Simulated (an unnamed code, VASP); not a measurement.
## One calculation of MnRu, two programs

INCAR

```
SYSTEM = MnRu
PREC = Accurate ; ENCUT = 500
EDIFF = 1E-6 ; ISMEAR = -1
SIGMA = 0.05 ; LREAL = .False.
LASPH = .True. ; NELM = 200
ALGO = Normal ; ISIF = 2
LWAVE = .False. ; LCHARG = .True.
ISPIN = 2 ; MAGMOM = 1 0.375
LORBIT = 11 ; LMAXMIX = 4
GGA = PS ; LELF = .True.
LVHAR = .True. ; NBANDS = 24
GGA_COMPAT = .False.
```

File KPOINTS:

```
Automatic mesh
0
Gamma
  13 13 7
  0 0 0
```

Contents of POSCAR:

```
MnRu
1.0
    2.5157054258      0.0000000000      0.0000000000
   -1.2578527129      2.1786648072      0.0000000000
    0.0000000000      0.0000000000      3.8959103375
Mn Ru
1 1
Direct
    0.6666666667      0.3333333333      0.5000000000
    0.3333333333      0.6666666667      0.0000000000
```

Input for the unnamed code:

```yaml
crystal:
  lattice:
    - [2.5157054258, 0.0, 0.0]
    - [-1.2578527129, 2.1786648072, 0.0]
    - [0.0, 0.0, 3.8959103375]
  atoms:
    - { symbol: Mn, position: [0.6666666667, 0.3333333333, 0.5], spin: 1.0 }
    - { symbol: Ru, position: [0.3333333333, 0.6666666667, 0.0], spin: 0.375 }
magnetization:
  spin_polarized: true
kpoints:
  mp_grid: { grid: [13, 13, 7] }
scf:
  occupations: { method: fermi_dirac, width: 0.05 }
  lower_state_search: "off"
hamiltonian:
  xc: pbesol
  pseudopotentials: { kind: paw }
output:
  forces: true
  stress: true
  eigenvalues: true
  write_density: true
  write_potential: true
  elf: true
  volumetric_format: npy
```

Change from the starting cell: volume scaled by 0.88, start moments a quarter as large, PAW files.

Alike in both runs: task single point; functional PBEsol; k mesh 13 × 13 × 7; occupations fermi-dirac, width 0.05 eV; collinear spin.

|  | VASP | unnamed code |
| --- | --- | --- |
| version | VASP 6.6.1 | unnamed code |
| potentials or method | VASP PAW PBE potentials, release 64 (Mn_pv, Ru_pv) | PAW with the unnamed code's default frozen-core files, scalar-relativistic |
| plane-wave cutoff (eV) | 500 | 420 |
| valence electrons in the cell | 27 | 31 |

```tsv
	VASP	unnamed code	unnamed code less VASP
pressure (GPa)	48.0	47.8	-0.28
traceless stress, the component that is largest in VASP (GPa)	1.82	1.86	+0.039
net moment per atom (μB)	0.00	0.00	0.000
```

VASP's potentials were made for PBE, not for PBEsol. Both programs put the cell under a high pressure, so it lies far from rest at this level. VASP's potentials hold 27 valence electrons a cell and the unnamed code's 31, so a difference there can come from the potentials and not from the codes. The unnamed code's warnings: seeded moment not kept.

Time and hardware:

- unnamed code: 20 s of wall time on 1 thread of an Arm Neoverse V1, started by `dft run input.yaml --threads 1 --pin off --max-ram 3072MiB --backend cpu --events-out ev --progress --plain --runs-dir out`.

Each run was timed once on a host shared with other jobs, which can slow it. A run may also have computed things that aren't shown. The unnamed code was a development build.
